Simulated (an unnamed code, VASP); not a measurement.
# Cross-check of TiO2 (Rutile) between VASP and the unnamed code, part 2 of 3

Aim: how closely do two programs agree when they are given the same cell, functional and k mesh?

VASP 6.6.1 and the unnamed code.

So far. Step 2 (VASP: band structure, LDA): At this level the cell is under a tension of 6.7 GPa, so at these settings it is away from equilibrium.

## (5) Other set-ups

Further runs change the set-up of one program: the unnamed code's method, potentials or start, or VASP's data sets, cutoff or form of LDA. The table gives the unnamed code less VASP for each quantity, since a change that brings one quantity closer may part another.

```
                                        run  r.m.s. force difference (meV/Å)  pressure (GPa)  gap over the path points (eV)  pressure without the unnamed code's Pulay correction (GPa)
                                   as above                               17            -1.2                          0.033                                              -2.2
                       cores kept as stored                               14           -0.94                          0.030                                              -1.9
         unnamed's all-electron LAPW method                               15           -0.99                          0.029
   unnamed's larger PAW set (cutoff 910 eV)                               15           -0.95                          0.030                                              -1.0
norm-conserving potentials (cutoff 1143 eV)                               22            -1.5                          0.057
```

Wall times of the further runs, in the table's order: the unnamed code 0.97 s, the unnamed code 13 s, the unnamed code 2.7 s and the unnamed code 2.9 s, on 4 threads of Arm Neoverse V1, shared host.

## (6) VASP: band structure, PBE

The same path points are solved in both programs, so levels can be compared one by one.

File INCAR:

```
SYSTEM = TiO2
PREC = Accurate
ENCUT = 520
EDIFF = 1E-06
NELM = 100
ISMEAR = 0
SIGMA = 0.02
LREAL = .FALSE.
ALGO = Normal
GGA = PE
NBANDS = 40
LASPH = .TRUE.
LORBIT = 11
LWAVE = .FALSE.
LCHARG = .FALSE.
KPAR = 4
NCORE = 2
```

File POSCAR:

```
TiO2
1.0
    4.5922000000      0.0000000000      0.0000000000
    0.0000000000      4.5922000000      0.0000000000
    0.0000000000      0.0000000000      2.9574000000
Ti O
2 4
Direct
    0.0000000000      0.0000000000      0.0000000000
    0.5000000000      0.5000000000      0.5000000000
    0.3049600000      0.3049600000      0.0000000000
    0.1950400000      0.8049600000      0.5000000000
    0.6950400000      0.6950400000      0.0000000000
    0.8049600000      0.1950400000      0.5000000000
```

File KPOINTS:

```
Automatic mesh
0
Gamma
3 3 5
0 0 0
```

File KPOINTS_OPT:

```
Line mode
16
Line-mode
Reciprocal
  0.00000000   0.00000000   0.00000000 GAMMA
  0.00000000   0.50000000   0.00000000 X

  0.00000000   0.50000000   0.00000000 X
  0.50000000   0.50000000   0.00000000 M

  0.50000000   0.50000000   0.00000000 M
  0.00000000   0.00000000   0.00000000 GAMMA

  0.00000000   0.00000000   0.00000000 GAMMA
  0.00000000   0.00000000   0.50000000 Z

  0.00000000   0.00000000   0.50000000 Z
  0.00000000   0.50000000   0.50000000 R

  0.00000000   0.50000000   0.50000000 R
  0.50000000   0.50000000   0.50000000 A

  0.50000000   0.50000000   0.50000000 A
  0.00000000   0.00000000   0.50000000 Z

  0.00000000   0.50000000   0.00000000 X
  0.00000000   0.50000000   0.50000000 R

  0.50000000   0.50000000   0.00000000 M
  0.50000000   0.50000000   0.50000000 A
```

Potentials, in the order of the species: Ti_sv and O (PBE family, release 64).

Launch:

```console
mpirun -np 8 vasp_std
```

Numbers of over 12 decimals in the logs are rounded to 6 here.

The program printed:

```text
[banner, memory and clock lines left out]
running    8 mpi-ranks, on    1 nodes
[...]
LDA part: xc-table for (Slater+PW92), standard interpolation
 POSCAR, INCAR and KPOINTS ok, starting setup
[...]
entering main loop
       N       E                     dE             d eps       ncg     rms          rms(c)
DAV:   1     0.636511935804E+03    0.63651E+03   -0.23211E+04   720   0.142E+03
DAV:   2     0.138109142264E+02   -0.62270E+03   -0.56391E+03   720   0.446E+02
DAV:   3    -0.660320671300E+02   -0.79843E+02   -0.78054E+02   912   0.159E+02
DAV:   4    -0.709428638248E+02   -0.49108E+01   -0.48859E+01  1064   0.338E+01
[...]
DAV:  16    -0.536378558365E+02    0.15394E-04   -0.99647E-06   984   0.414E-02    0.101E-02
DAV:  17    -0.536378542727E+02    0.15638E-05   -0.41564E-06   904   0.186E-02    0.183E-03
DAV:  18    -0.536378544946E+02   -0.22190E-06   -0.76888E-07   480   0.481E-03
   1 F= -.53637854E+02 E0= -.53637854E+02  d E =-.264178E-65
 Start KPOINTS_OPT (optional k-point list driver)
k-point batch [1-9\144]
       N       E                     dE             ncg
DAV:   1     0.436935154905E+03   -0.12460E+04      728
DAV:   2    -0.465916153777E+04   -0.50961E+04      760
DAV:   3    -0.529734809444E+04   -0.63819E+03      944
DAV:   4    -0.533740887031E+04   -0.40061E+02     1024
DAV:   5    -0.533872872983E+04   -0.13199E+01      856
DAV:   6    -0.533875636503E+04   -0.27635E-01      928
DAV:   7    -0.533875678325E+04   -0.41822E-03      872
DAV:   8    -0.533875678874E+04   -0.54858E-05      888
DAV:   9    -0.533875678878E+04   -0.45731E-07      504
[...]
k-point batch [136-144\144]
       N       E                     dE             ncg
DAV:   1     0.388093196640E+03   -0.16316E+05      720
DAV:   2    -0.470376554615E+04   -0.50919E+04      744
DAV:   3    -0.532715578723E+04   -0.62339E+03      968
DAV:   4    -0.537026014546E+04   -0.43104E+02     1008
[...]
DAV:   8    -0.537178547459E+04   -0.37256E-04      776
DAV:   9    -0.537178547706E+04   -0.24674E-05      520
DAV:  10    -0.537178547724E+04   -0.18300E-06      488
```

From OUTCAR (step 6):

```text
  Total        2.4141567      2.4141567      2.2904722      0.0000000      0.0000000      0.0000000
  in kB       62.0189448     62.0189448     58.8415285      0.0000000      0.0000000      0.0000000
  external PRESSURE =      60.9598061 kB  Pullay stress =       0.0000000 kB

 POSITION                                       TOTAL-FORCE (eV/Angst)
 -----------------------------------------------------------------------------------
      0.00000      0.00000      0.00000         0.000000     -0.000000     -0.000000
      2.29610      2.29610      1.47870         0.000000     -0.000000     -0.000000
      1.40044      1.40044      0.00000        -0.090115     -0.090115      0.000000
      0.89566      3.69654      1.47870         0.090115     -0.090115      0.000000
      3.19176      3.19176      0.00000         0.090115      0.090115     -0.000000
      3.69654      0.89566      1.47870        -0.090115      0.090115     -0.000000
 -----------------------------------------------------------------------------------
    total drift:                                0.000000      0.000000     -0.000000

  FREE ENERGIE OF THE ION-ELECTRON SYSTEM (eV)
  ---------------------------------------------------
  free  energy   TOTEN  =       -53.6378544946 eV

  energy  without entropy=      -53.6378544946  energy(sigma->0) =      -53.63785449

[... 2 parts as in an earlier step ...]

[... 1 further part left out ...]
[key lines of the parts left out:]
E-fermi :   5.1004
```

At this level the cell is under a pressure of 6.1 GPa, so at these settings it is away from equilibrium.

## (7) the unnamed code: band structure, PBE

The same cell, functional, mesh and smearing now go to the unnamed code, which takes its cutoff from its data sets.

File input.yaml:

```yaml
crystal:
  lattice:
    - [4.5922, 0.0, 0.0]
    - [0.0, 4.5922, 0.0]
    - [0.0, 0.0, 2.9574]
  atoms:
    - { symbol: Ti, position: [0.0, 0.0, 0.0] }
    - { symbol: Ti, position: [0.5, 0.5, 0.5] }
    - { symbol: O, position: [0.30496, 0.30496, 0.0] }
    - { symbol: O, position: [0.19504, 0.80496, 0.5] }
    - { symbol: O, position: [0.69504, 0.69504, 0.0] }
    - { symbol: O, position: [0.80496, 0.19504, 0.5] }
hamiltonian:
  xc: pbe
  pseudopotentials: { kind: paw }
kpoints:
  mp_grid: { grid: [3, 3, 5] }
  band_path:
    path:
      - [0.0, 0.0, 0.0]
      - [0.0, 0.13333, 0.0]
      - [0.0, 0.3, 0.0]
      - [0.0, 0.46667, 0.0]
      - [0.1, 0.5, 0.0]
      - [0.26667, 0.5, 0.0]
      - [0.43333, 0.5, 0.0]
      - [0.43333, 0.43333, 0.0]
      - [0.26667, 0.26667, 0.0]
      - [0.1, 0.1, 0.0]
      - [0.0, 0.0, 0.03333]
      - [0.0, 0.0, 0.2]
      - [0.0, 0.0, 0.36667]
      - [0.0, 0.0, 0.5]
      - [0.0, 0.16667, 0.5]
      - [0.0, 0.3, 0.5]
      - [0.0, 0.46667, 0.5]
      - [0.1, 0.5, 0.5]
      - [0.26667, 0.5, 0.5]
      - [0.43333, 0.5, 0.5]
      - [0.43333, 0.43333, 0.5]
      - [0.26667, 0.26667, 0.5]
      - [0.1, 0.1, 0.5]
      - [0.0, 0.5, 0.03333]
      - [0.0, 0.5, 0.2]
      - [0.0, 0.5, 0.36667]
      - [0.5, 0.5, 0.0]
      - [0.5, 0.5, 0.16667]
      - [0.5, 0.5, 0.33333]
      - [0.5, 0.5, 0.5]
    npoints: 1
scf:
  occupations: { method: gaussian, width: 0.02 }
  n_extra_bands: 9
output:
  forces: true
  stress: true
  eigenvalues: true
  write_density: true
  write_potential: true
  elf: true
  volumetric_format: npy
```

Launch:

```console
dft run input.yaml --threads 4 --pin off --max-ram 9216MiB --backend cpu --events-out ev --progress --plain --runs-dir out
```

The program printed:

```text
[...]
Crystal: 6 atoms, lattice volume = 62.367 Å³
Basis set: ecut = 420 eV, 1217 PW (Γ), exchange–correlation on 64×64×40 points (8 copies of the dense FFT grid, shifted against one another)
Bands: 33, of which v1, the nominal top of the filled ones, is band 24 counted from 1 (23 counted from 0)
Symmetry: 16 space group operations
[...]
k-points: 9 of 45
[...]
k-point 0: bands = [... 20 lower, 8.4515, 8.7105, 8.7105, 9.1496, 11.0440, 11.3529, 11.5769, 11.6668, ... 5 higher]
  k-point 1: bands = [... 20 lower, 7.2043, 7.9946, 7.9946, 8.8932, 11.4004, 11.6308, 11.7713, 12.1191, ... 5 higher]
  k-point 2: bands = [... 20 lower, 6.7246, 7.6489, 7.6804, 7.6804, 11.7174, 12.0568, 12.4364, 12.6071, ... 5 higher]
  k-point 8: bands = [... 20 lower, 7.3451, 7.7258, 8.0290, 8.3981, 11.3170, 12.0065, 12.2281, 12.3057, ... 5 higher]
[key lines of the parts left out:]
SCF converged after 6 iterations
Free energy (F): -7277.274468 eV
Fermi energy:    10.096779 eV
P = ⅓ Tr σ = 5.3989 GPa (53.989 kbar)
```

Run time: 0.98 s. Hardware: 4 threads of Arm Neoverse V1, shared host; peak memory 0.32 GiB; 3.1 s of CPU time.

## (8) Side by side

The two programs side by side:

```
                                        quantity  unnamed  VASP  difference
                                  pressure (GPa)    5.40   6.10       -0.70
pressure without the unnamed code's Pulay correction (GPa)    4.65   6.10       -1.45
                   gap over the path points (eV)   1.894  1.867      +0.027
```

Forces (eV/Å; atoms numbered as in POSCAR):

```
atom        unnamed x, y, z           VASP x, y, z
 Ti1    0.000, 0.000, 0.000    0.000, 0.000, 0.000
 Ti2    0.000, 0.000, 0.000    0.000, 0.000, 0.000
  O3  -0.071, -0.071, 0.000  -0.090, -0.090, 0.000
  O4   0.071, -0.071, 0.000   0.090, -0.090, 0.000
  O5    0.071, 0.071, 0.000    0.090, 0.090, 0.000
  O6   -0.071, 0.071, 0.000   -0.090, 0.090, 0.000
```

Levels at points of the path, from each program's valence-band top (eV; 4 filled, then empty):

```
k (reciprocal lattice)                                 unnamed                                    VASP
     0.000 0.000 0.000   -0.70 -0.44 -0.44 0.00 1.89 2.20 2.43   -0.70 -0.44 -0.44 0.00 1.87 2.18 2.40
     0.000 0.133 0.000  -0.81 -0.77 -0.60 -0.06 2.00 2.34 2.56  -0.82 -0.77 -0.60 -0.06 1.97 2.31 2.53
     0.000 0.300 0.000  -1.76 -1.18 -0.87 -0.33 2.28 2.58 2.82  -1.76 -1.19 -0.88 -0.33 2.26 2.56 2.79
     0.000 0.467 0.000  -1.70 -1.57 -0.80 -0.68 2.54 2.60 3.02  -1.70 -1.57 -0.80 -0.68 2.51 2.57 3.00
     0.100 0.500 0.000  -1.60 -1.60 -0.81 -0.81 2.52 2.52 2.99  -1.61 -1.61 -0.82 -0.82 2.50 2.50 2.96
     0.267 0.500 0.000  -1.45 -1.45 -1.11 -1.11 2.27 2.27 2.76  -1.46 -1.46 -1.11 -1.11 2.24 2.24 2.73
     0.433 0.500 0.000  -1.32 -1.32 -1.08 -1.08 1.97 1.97 2.56  -1.32 -1.32 -1.09 -1.09 1.95 1.95 2.54
     0.433 0.433 0.000  -1.37 -1.29 -1.25 -0.97 1.94 2.07 2.54  -1.37 -1.30 -1.25 -0.98 1.91 2.04 2.51
     0.267 0.267 0.000  -1.79 -1.18 -1.16 -0.45 1.97 2.53 2.60  -1.79 -1.19 -1.17 -0.45 1.94 2.50 2.57
     0.100 0.100 0.000  -0.83 -0.82 -0.58 -0.06 1.96 2.37 2.52  -0.83 -0.82 -0.58 -0.06 1.93 2.35 2.49
```

The forces differ by 13 meV/Å r.m.s., which is 21.0 % of the r.m.s. force of 0.06 eV/Å (both taken over all components). Among the levels compared at these points, filled levels agree within 7 meV and empty ones within 27 meV. The unnamed code's pressure holds a Pulay correction of 0.75 GPa; VASP's holds none.

## (9) Other set-ups

Further runs change the set-up of one program: the unnamed code's method, potentials or start, or VASP's data sets, cutoff or form of LDA. The table gives the unnamed code less VASP for each quantity, since a change that brings one quantity closer may part another.

```
                                        run  r.m.s. force difference (meV/Å)  pressure (GPa)  gap over the path points (eV)  pressure without the unnamed code's Pulay correction (GPa)
                                   as above                               13           -0.70                          0.027                                              -1.4
         unnamed's all-electron LAPW method                               13           -0.70                          0.020
   unnamed's larger PAW set (cutoff 910 eV)                               13           -0.68                          0.020
norm-conserving potentials (cutoff 1240 eV)                               14           -0.84                          0.027                                             -0.90
```

Wall times of the further runs, in the table's order: the unnamed code 14 s, the unnamed code 3 s and the unnamed code 3.5 s, on 4 threads of Arm Neoverse V1, shared host.

## (10) VASP: band structure, r2SCAN

Levels along a path test the potential and the projectors away from the mesh points.

Changes to INCAR since step 6:

```diff
@@ -9,5 +9,5 @@
 ALGO = Normal
-GGA = PE
+METAGGA = R2SCAN
+LASPH = .TRUE.
 NBANDS = 40
-LASPH = .TRUE.
 LORBIT = 11
```

POSCAR is that of step 6.

KPOINTS is that of step 6.

KPOINTS_OPT is that of step 6.

Launch:

```console
mpirun -np 8 vasp_std
```

The program printed:

```text
[banner, memory and clock lines left out]
running    8 mpi-ranks, on    1 nodes
[...]
[... a notice as in an earlier step ...]

 LDA part: xc-table for (None), standard interpolation
 POSCAR, INCAR and KPOINTS ok, starting setup
[...]
entering main loop
       N       E                     dE             d eps       ncg     rms          rms(c)
DAV:   1     0.629135818473E+03    0.62914E+03   -0.23508E+04   720   0.145E+03
DAV:   2    -0.139430125152E+02   -0.64308E+03   -0.58488E+03   736   0.458E+02
DAV:   3    -0.963979895473E+02   -0.82455E+02   -0.80672E+02   936   0.163E+02
DAV:   4    -0.101767783018E+03   -0.53698E+01   -0.53372E+01  1072   0.350E+01
[...]
DAV:  14    -0.697901684814E+02    0.36251E-04   -0.97301E-05   864   0.761E-02    0.181E-02
DAV:  15    -0.697901631954E+02    0.52861E-05   -0.85268E-06   912   0.220E-02    0.978E-03
DAV:  16    -0.697901623423E+02    0.85310E-06   -0.13701E-06   616   0.168E-02
   1 F= -.69790162E+02 E0= -.69790162E+02  d E =-.453807E-21
 Start KPOINTS_OPT (optional k-point list driver)
k-point batch [1-9\144]
       N       E                     dE             ncg
DAV:   1     0.224091154448E+03   -0.14588E+04      728
DAV:   2    -0.506979203039E+04   -0.52939E+04      760
DAV:   3    -0.573082699518E+04   -0.66103E+03      952
DAV:   4    -0.577196682098E+04   -0.41140E+02     1032
DAV:   5    -0.577332814834E+04   -0.13613E+01      840
DAV:   6    -0.577335159964E+04   -0.23451E-01      928
DAV:   7    -0.577335181914E+04   -0.21950E-03      880
DAV:   8    -0.577335182484E+04   -0.57061E-05      840
DAV:   9    -0.577335182491E+04   -0.62349E-07      512
[...]
k-point batch [136-144\144]
       N       E                     dE             ncg
DAV:   1     0.171652360843E+03   -0.16532E+05      720
DAV:   2    -0.511593431749E+04   -0.52876E+04      744
DAV:   3    -0.576032889022E+04   -0.64439E+03      968
DAV:   4    -0.580486250007E+04   -0.44534E+02     1024
[...]
DAV:   8    -0.580653728702E+04   -0.41117E-04      768
DAV:   9    -0.580653728976E+04   -0.27327E-05      504
DAV:  10    -0.580653728996E+04   -0.19816E-06      496
```

Parts of OUTCAR (step 10):

```text
  Total        0.5377303      0.5377303      0.6391512      0.0000000      0.0000000      0.0000000
  in kB       13.8141260     13.8141260     16.4195979      0.0000000      0.0000000      0.0000000
  external PRESSURE =      14.6826166 kB  Pullay stress =       0.0000000 kB

 POSITION                                       TOTAL-FORCE (eV/Angst)
 -----------------------------------------------------------------------------------
      0.00000      0.00000      0.00000        -0.000000      0.000000     -0.000000
      2.29610      2.29610      1.47870        -0.000000      0.000000     -0.000000
      1.40044      1.40044      0.00000        -0.060564     -0.060564      0.000000
      0.89566      3.69654      1.47870         0.060564     -0.060564     -0.000000
      3.19176      3.19176      0.00000         0.060564      0.060564     -0.000000
      3.69654      0.89566      1.47870        -0.060564      0.060564     -0.000000
 -----------------------------------------------------------------------------------
    total drift:                                0.000000      0.000000     -0.000000

  FREE ENERGIE OF THE ION-ELECTRON SYSTEM (eV)
  ---------------------------------------------------
  free  energy   TOTEN  =       -69.7901623423 eV

  energy  without entropy=      -69.7901623423  energy(sigma->0) =      -69.79016234

[... 2 parts as in an earlier step ...]

[... 1 further part left out ...]
[key lines of the parts left out:]
E-fermi :   4.6812
```

The run ends at a pressure of 1.47 GPa, with forces up to 0.086 eV/Å.

[end of part 2 of 3]

[Lines on the potential files, build, host, timing and source positions are cut from VASP's logs without a mark.]

[Logs are printed without paths, hosts, clocks, repeated set-up lines and the standing remarks that a program may print on its own settings, such as how far it seeks lower states.]

[Hosts, paths, dates, database ids (printed as entryN), source tags and the programs' standing remarks are cut or masked in the printed files.]
